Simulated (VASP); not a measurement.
# BaZn in VASP: single point with PBEsol

Aim: the single point of BaZn with PBEsol.

All numbers are computed with VASP 6.6.1; they aren't measurements. Logs are shortened: lines on timing, memory, paths and dates and some standing lists are left out, and cuts for length are marked.

### 1 The cell of the first run

The cell holds a slab with vacuum, 6 atoms: a = 5.768 Å, b = 4.079 Å, c = 21.768 Å, α = 90.00°, β = 90.00°, γ = 90.00°.

### 2 Single point, PBEsol

INCAR reads:

```
SYSTEM = BaZn
ALGO = Normal
DIPOL = 0.5 0.5 0.500
EDIFF = 1E-7
ENCUT = 520
GGA = PS
IDIPOL = 3
ISIF = 2
ISMEAR = 1
LASPH = .TRUE.
LCHARG = .TRUE.
LDIPOL = .TRUE.
LELF = .TRUE.
LREAL = .FALSE.
LVACPOTAV = .TRUE.
LVHAR = .TRUE.
LWAVE = .FALSE.
NBANDS = 42
NELM = 60
PREC = Accurate
SIGMA = 0.15
```

KPOINTS reads:

```
k-points
0
G
  3 4 1
  0 0 0
```

POSCAR reads:

```
BaZn
1.0
    5.7678883989      0.0000000000      0.0000000000
    0.0000000000      4.0785130000      0.0000000000
    0.0000000000      0.0000000000     21.7678883989
Ba Zn
3 3
Direct
    0.0000000000      0.0000000000      0.3675138283
    0.5000000000      0.0000000000      0.5000000000
    1.0000000000      0.0000000000      0.6324861717
    0.5000000000      0.5000000000      0.3675138283
    1.0000000000      0.5000000000      0.5000000000
    0.5000000000      0.5000000000      0.6324861717
```

Potentials or basis: VASP PAW PBE potentials, release 64 (Ba_sv, Zn).

On the command line:

```sh
cat potpaw_PBE.64/Ba_sv/POTCAR potpaw_PBE.64/Zn/POTCAR > POTCAR
mpirun -np 1 vasp_std > vasp.out
```

OUTCAR:

```text
SYSTEM = BaZn
   EDIFF = 1E-7
   ENCUT = 520
   GGA = PS
   ISIF = 2
   ISMEAR = 1
   LASPH = .TRUE.
   LREAL = .FALSE.
   NELM = 60
   PREC = Accurate

 ion  position               nearest neighbor table
   1  0.000  0.000  0.368-   4 3.53   4 3.53   4 3.53   4 3.53   5 3.53   5 3.53   2 4.08   2 4.08

   2  0.500  0.000  0.500-   5 3.53   5 3.53   5 3.53   5 3.53   4 3.53   6 3.53   6 3.53   4 3.53
                             1 4.08   3 4.08   1 4.08   3 4.08
   3  0.000  0.000  0.632-   6 3.53   6 3.53   6 3.53   6 3.53   5 3.53   5 3.53   2 4.08   2 4.08

   4  0.500  0.500  0.368-   1 3.53   1 3.53   1 3.53   1 3.53   2 3.53   2 3.53
   5  0.000  0.500  0.500-   2 3.53   2 3.53   2 3.53   2 3.53   1 3.53   3 3.53   3 3.53   1 3.53

   6  0.500  0.500  0.632-   3 3.53   3 3.53   3 3.53   3 3.53   2 3.53   2 3.53

  LATTYP: Found a simple orthorhombic cell.
 ALAT       =     4.0785130000
 B/A-ratio  =     1.4142135624
 C/A-ratio  =     5.3372119689

  Lattice vectors:

 A1 = (   0.0000000000,  -4.0785130000,   0.0000000000)
 A2 = (   5.7678883989,   0.0000000000,   0.0000000000)
 A3 = (   0.0000000000,   0.0000000000,  21.7678883989)

Analysis of symmetry for initial positions (statically):
=====================================================================
 Subroutine PRICEL returns:
 Original cell was already a primitive cell.

 Routine SETGRP: Setting up the symmetry group for a
 simple orthorhombic supercell.

 Subroutine GETGRP returns: Found  8 space group operations
 (whereof  8 operations were pure point group operations)
 out of a pool of  8 trial point group operations.

The static configuration has the point symmetry D_2h.

Analysis of symmetry for dynamics (positions and initial velocities):
=====================================================================
 Subroutine PRICEL returns:
 Original cell was already a primitive cell.

 Routine SETGRP: Setting up the symmetry group for a
 simple orthorhombic supercell.

 Subroutine GETGRP returns: Found  8 space group operations
 (whereof  8 operations were pure point group operations)
 out of a pool of  8 trial point group operations.

The dynamic configuration has the point symmetry D_2h.

 Subroutine INISYM returns: Found  8 space group operations
 (whereof  8 operations are pure point group operations),
 and found     1 'primitive' translations

----------------------------------------------------------------------------------------

                                     Primitive cell

  volume of cell :     512.0767

  direct lattice vectors                    reciprocal lattice vectors
     5.767888399  0.000000000  0.000000000     0.173373673  0.000000000  0.000000000
     0.000000000  4.078513000  0.000000000     0.000000000  0.245187400  0.000000000
     0.000000000  0.000000000 21.767888399     0.000000000  0.000000000  0.045939229

  length of vectors
     5.767888399  4.078513000 21.767888399     0.173373673  0.245187400  0.045939229

  position of ions in fractional coordinates (direct lattice)
     0.000000000  0.000000000  0.367513828
     0.500000000  0.000000000  0.500000000
     0.000000000  0.000000000  0.632486172
     0.500000000  0.500000000  0.367513828
     0.000000000  0.500000000  0.500000000
     0.500000000  0.500000000  0.632486172

  ion indices of the primitive-cell ions
   primitive index   ion index
                 1           1
                 2           2
                 3           3
                 4           4
                 5           5
                 6           6

----------------------------------------------------------------------------------------

 KPOINTS: k-points

Automatic generation of k-mesh.
 Grid dimensions read from file:
 generate k-points for:    3    4    1

 Generating k-lattice:

  Cartesian coordinates                     Fractional coordinates (reciprocal lattice)
     0.057791224  0.000000000  0.000000000     0.333333333  0.000000000  0.000000000
     0.000000000  0.061296850  0.000000000     0.000000000  0.250000000  0.000000000
     0.000000000  0.000000000  0.045939229     0.000000000  0.000000000  1.000000000

  Length of vectors
     0.057791224  0.061296850  0.045939229

  Shift w.r.t. Gamma in fractional coordinates (k-lattice)
     0.000000000  0.000000000  0.000000000

 Subroutine IBZKPT returns following result:
 ===========================================

 Found      6 irreducible k-points:

 Following reciprocal coordinates:
            Coordinates               Weight
  0.000000  0.000000  0.000000      1.000000
  0.333333  0.000000  0.000000      2.000000
  0.000000  0.250000  0.000000      2.000000
  0.333333  0.250000  0.000000      4.000000
  0.000000  0.500000  0.000000      1.000000
  0.333333  0.500000  0.000000      2.000000
   k-points           NKPTS =      6   k-points in BZ     NKDIM =      6   number of bands    NBANDS=     42
   number of dos      NEDOS =    301   number of ions     NIONS =      6
   total plane-waves  NPLWV = 233280
   dimension x,y,z NGX =    48 NGY =   30 NGZ =  162
   dimension x,y,z NGXF=    96 NGYF=   60 NGZF=  324
   ions per type =               3   3
   NGX,Y,Z   is equivalent  to a cutoff of  13.83, 12.23, 12.37 a.u.
   NGXF,Y,Z  is equivalent  to a cutoff of  27.67, 24.46, 24.74 a.u.
 SYSTEM =  BaZn
   PREC   = accura    normal or accurate (medium, high low for compatibility)
   ISTART =      0    job   : 0-new  1-cont  2-samecut
   ICHARG =      2    charge: 1-file 2-atom 10-const
   ISPIN  =      1    spin polarized calculation?
   LNONCOLLINEAR =      F non collinear calculations
   LSORBIT =      F    spin-orbit coupling
   LASPH  =      T    aspherical Exc in radial PAW
   ENCUT  =  520.0 eV  38.22 Ry    6.18 a.u.  10.72  7.58 40.47*2*pi/ulx,y,z
   NELM   =     60;   NELMIN=  2; NELMDL= -5     # of ELM steps
   EDIFF  = 0.1E-06   stopping-criterion for ELM
   LREAL  =      F    real-space projection
   EDIFFG = 0.1E-05   stopping-criterion for IOM
   NSW    =      0    number of steps for IOM
   IBRION =     -1    ionic relax: 0-MD 1-quasi-New 2-CG
   NFREE  =      0    steps in history (QN), initial steepest desc. (CG)
   ISIF   =      2    stress and relaxation
   ISYM   =      2    0-nonsym 1-usesym 2-fastsym
   POTIM  = 0.5000    time-step for ionic-motion
   TEBEG  =    0.0;   TEEND  =   0.0 temperature during run
   PSTRESS=    0.0 pullay stress
   NELECT =      66.0000    total number of electrons
   NUPDOWN=      -1.0000    fix difference up-down
   EMIN   =  10.00;   EMAX   =-10.00  energy-range for DOS
   EFERMI =   0.00;   METHOD = LEGACY
   ISMEAR =     1;   SIGMA  =   0.15  broadening in eV -4-tet -1-fermi 0-gaus
   EFERMI_NEDOS =   21; number of points for ismear=-14 and -15
   IALGO  =     38    algorithm
   IMIX   =      4    mixing-type and parameters
     AMIX     =   0.40;   BMIX     =  1.00
     AMIX_MAG =   1.60;   BMIX_MAG =  1.00
  volume/ion in A,a.u.               =      85.35       575.94
  Fermi-wavevector in a.u.,A,eV,Ry     =   0.826947  1.562704  9.304232  0.683842
  Thomas-Fermi vector in A             =   1.939067
   LORBIT       =      0    0 simple, 1 ext, 2 COOP (PROOUT), +10 PAW based schemes
   GGA     = PS    functional components
   LHFCALC =     F    Hartree Fock is set to
   AEXX    =    0.0000 exact exchange contribution
   IVDW    =     0    specifies the selected vdW correction
   LEPSILON=     F    determine dielectric tensor
   LRPA    =     F    only Hartree local field effects (RPA)
 non-spin polarized calculation
 Methfessel and Paxton  Order N= 1 SIGMA  =   0.15
  energy-cutoff  :      520.00
  volume of cell :      512.08
 maximum number of plane-waves:     13839
 NGX is ok and might be reduce to    48
   NGX = 21   NGY = 15   NGZ = 81

 dipolmoment           0.000000      0.000000     -0.000000 electrons x Angstroem

 number of electron      66.0000025 magnetization

 dipolmoment           0.000000      0.000000      0.000000 electrons x Angstroem

 Free energy of the ion-electron system (eV)
  ---------------------------------------------------
  ext. energy  EPLUGINS =         0.00000000
  ---------------------------------------------------
  free energy    TOTEN  =       -10.27547709 eV

  energy without entropy =      -10.27211708  energy(sigma->0) =      -10.27435708

 E-fermi :  -0.7410     XC(G=0):  -4.3336

 val. band max:       -0.8229967571   @ k =   0.0000   0.0000   0.0000
 cond. band min:      -0.7392784695   @ k =   0.3333   0.5000   0.0000
 fundamental gap:      0.0837182876
 Fermi energy:        -0.7410471036

 k-point     1 :       0.0000    0.0000    0.0000
  band No.  band energies     occupation
      1     -29.4309      2.00000
      2     -29.4283      2.00000
      3     -29.0570      2.00000
      4     -14.7771      2.00000
      5     -14.7164      2.00000
      6     -14.7087      2.00000
[... 34 lines left out ...]
     41       1.4796     -0.00000
     42       1.9305     -0.00000

 k-point     2 :       0.3333    0.0000    0.0000
  band No.  band energies     occupation
      1     -29.4287      2.00000
      2     -29.4278      2.00000
      3     -29.0585      2.00000
      4     -14.8102      2.00000
      5     -14.7970      2.00000
      6     -14.6915      2.00000
[... 34 lines left out ...]
     41       1.2535     -0.00000
     42       1.3295     -0.00000

 k-point     3 :       0.0000    0.2500    0.0000
  band No.  band energies     occupation
      1     -29.4099      2.00000
      2     -29.4074      2.00000
      3     -29.0357      2.00000
      4     -14.7392      2.00000
      5     -14.6792      2.00000
      6     -14.6701      2.00000
[... 34 lines left out ...]
     41       1.4529     -0.00000
     42       1.5129     -0.00000

 k-point     4 :       0.3333    0.2500    0.0000
  band No.  band energies     occupation
      1     -29.4079      2.00000
      2     -29.4071      2.00000
      3     -29.0372      2.00000
      4     -14.7638      2.00000
      5     -14.7480      2.00000
      6     -14.6553      2.00000
[... 34 lines left out ...]
     41       1.3812     -0.00000
     42       1.6612     -0.00000

 k-point     5 :       0.0000    0.5000    0.0000
  band No.  band energies     occupation
      1     -29.3887      2.00000
      2     -29.3864      2.00000
      3     -29.0143      2.00000
      4     -14.9084      2.00000
      5     -14.8881      2.00000
      6     -14.6998      2.00000
[... 34 lines left out ...]
     41       1.6142     -0.00000
     42       1.7862     -0.00000

 k-point     6 :       0.3333    0.5000    0.0000
  band No.  band energies     occupation
      1     -29.3869      2.00000
      2     -29.3861      2.00000
      3     -29.0158      2.00000
      4     -14.8891      2.00000
      5     -14.8799      2.00000
      6     -14.7152      2.00000
[... 34 lines left out ...]
     41       1.4422     -0.00000
     42       1.6409     -0.00000

------------------------ aborting loop because EDIFF is reached ----------------------------------------

  FORCE on cell =-STRESS in cart. coord.  units (eV):
  Direction    XX          YY          ZZ          XY          YZ          ZX
  --------------------------------------------------------------------------------------
  -------------------------------------------------------------------------------------
  Total       -2.4936358     -2.5781890     -1.9773711      0.0000000      0.0000000      0.0000000
  in kB       -7.8020479     -8.0665965     -6.1867670      0.0000000      0.0000000      0.0000000
  external PRESSURE =      -7.3518038 kB  Pullay stress =       0.0000000 kB

 VOLUME and BASIS-vectors are now :
 -----------------------------------------------------------------------------
  energy-cutoff  :      520.00
  volume of cell :      512.08
      direct lattice vectors                 reciprocal lattice vectors
     5.767888399  0.000000000  0.000000000     0.173373673  0.000000000  0.000000000
     0.000000000  4.078513000  0.000000000     0.000000000  0.245187400  0.000000000
     0.000000000  0.000000000 21.767888399     0.000000000  0.000000000  0.045939229

 POSITION                                       TOTAL-FORCE (eV/Angst)
 -----------------------------------------------------------------------------------
      0.00000      0.00000      8.00000        -0.000000      0.000000      0.046200
      2.88394      0.00000     10.88394         0.000000      0.000000      0.000000
      0.00000      0.00000     13.76789         0.000000     -0.000000     -0.046200
      2.88394      2.03926      8.00000         0.000000      0.000000      0.294248
      0.00000      2.03926     10.88394         0.000000      0.000000      0.000000
      2.88394      2.03926     13.76789         0.000000      0.000000     -0.294248
 -----------------------------------------------------------------------------------
    total drift:                                0.000000     -0.000000      0.000000

  FREE ENERGIE OF THE ION-ELECTRON SYSTEM (eV)
  ---------------------------------------------------
  free  energy   TOTEN  =       -10.2754770879 eV

  energy  without entropy=      -10.2721170783  energy(sigma->0) =      -10.27435708

 vacuum level on the upper side and lower side of the slab         2.028         2.028
```

It took 6.6 min on 1 thread of AMD EPYC 7R43 (Zen 3), shared host; peak memory 0.49 GiB.

Results:

| Item | Value |
| --- | --- |
| Free energy | -10.2755 eV |
| Largest force | 0.294 eV/Å |
| Band gap on the k mesh | zero (bands 33 and 34 overlap by 1.23 eV) |

Forces in eV/Å, atoms in the order of the input:
```
Ba   0.000  0.000  0.046
Ba   0.000  0.000  0.000
Ba   0.000  0.000 -0.046
Zn   0.000  0.000  0.294
Zn   0.000  0.000  0.000
Zn   0.000  0.000 -0.294
```

Caveat: the k points lie up to 0.39 Å⁻¹ apart, too coarse for converged energies and pressures of a metal; the PAW data sets were made with another functional, which shifts forces and pressure a little; spin-orbit coupling is left out, which moves the levels of the heavy elements.
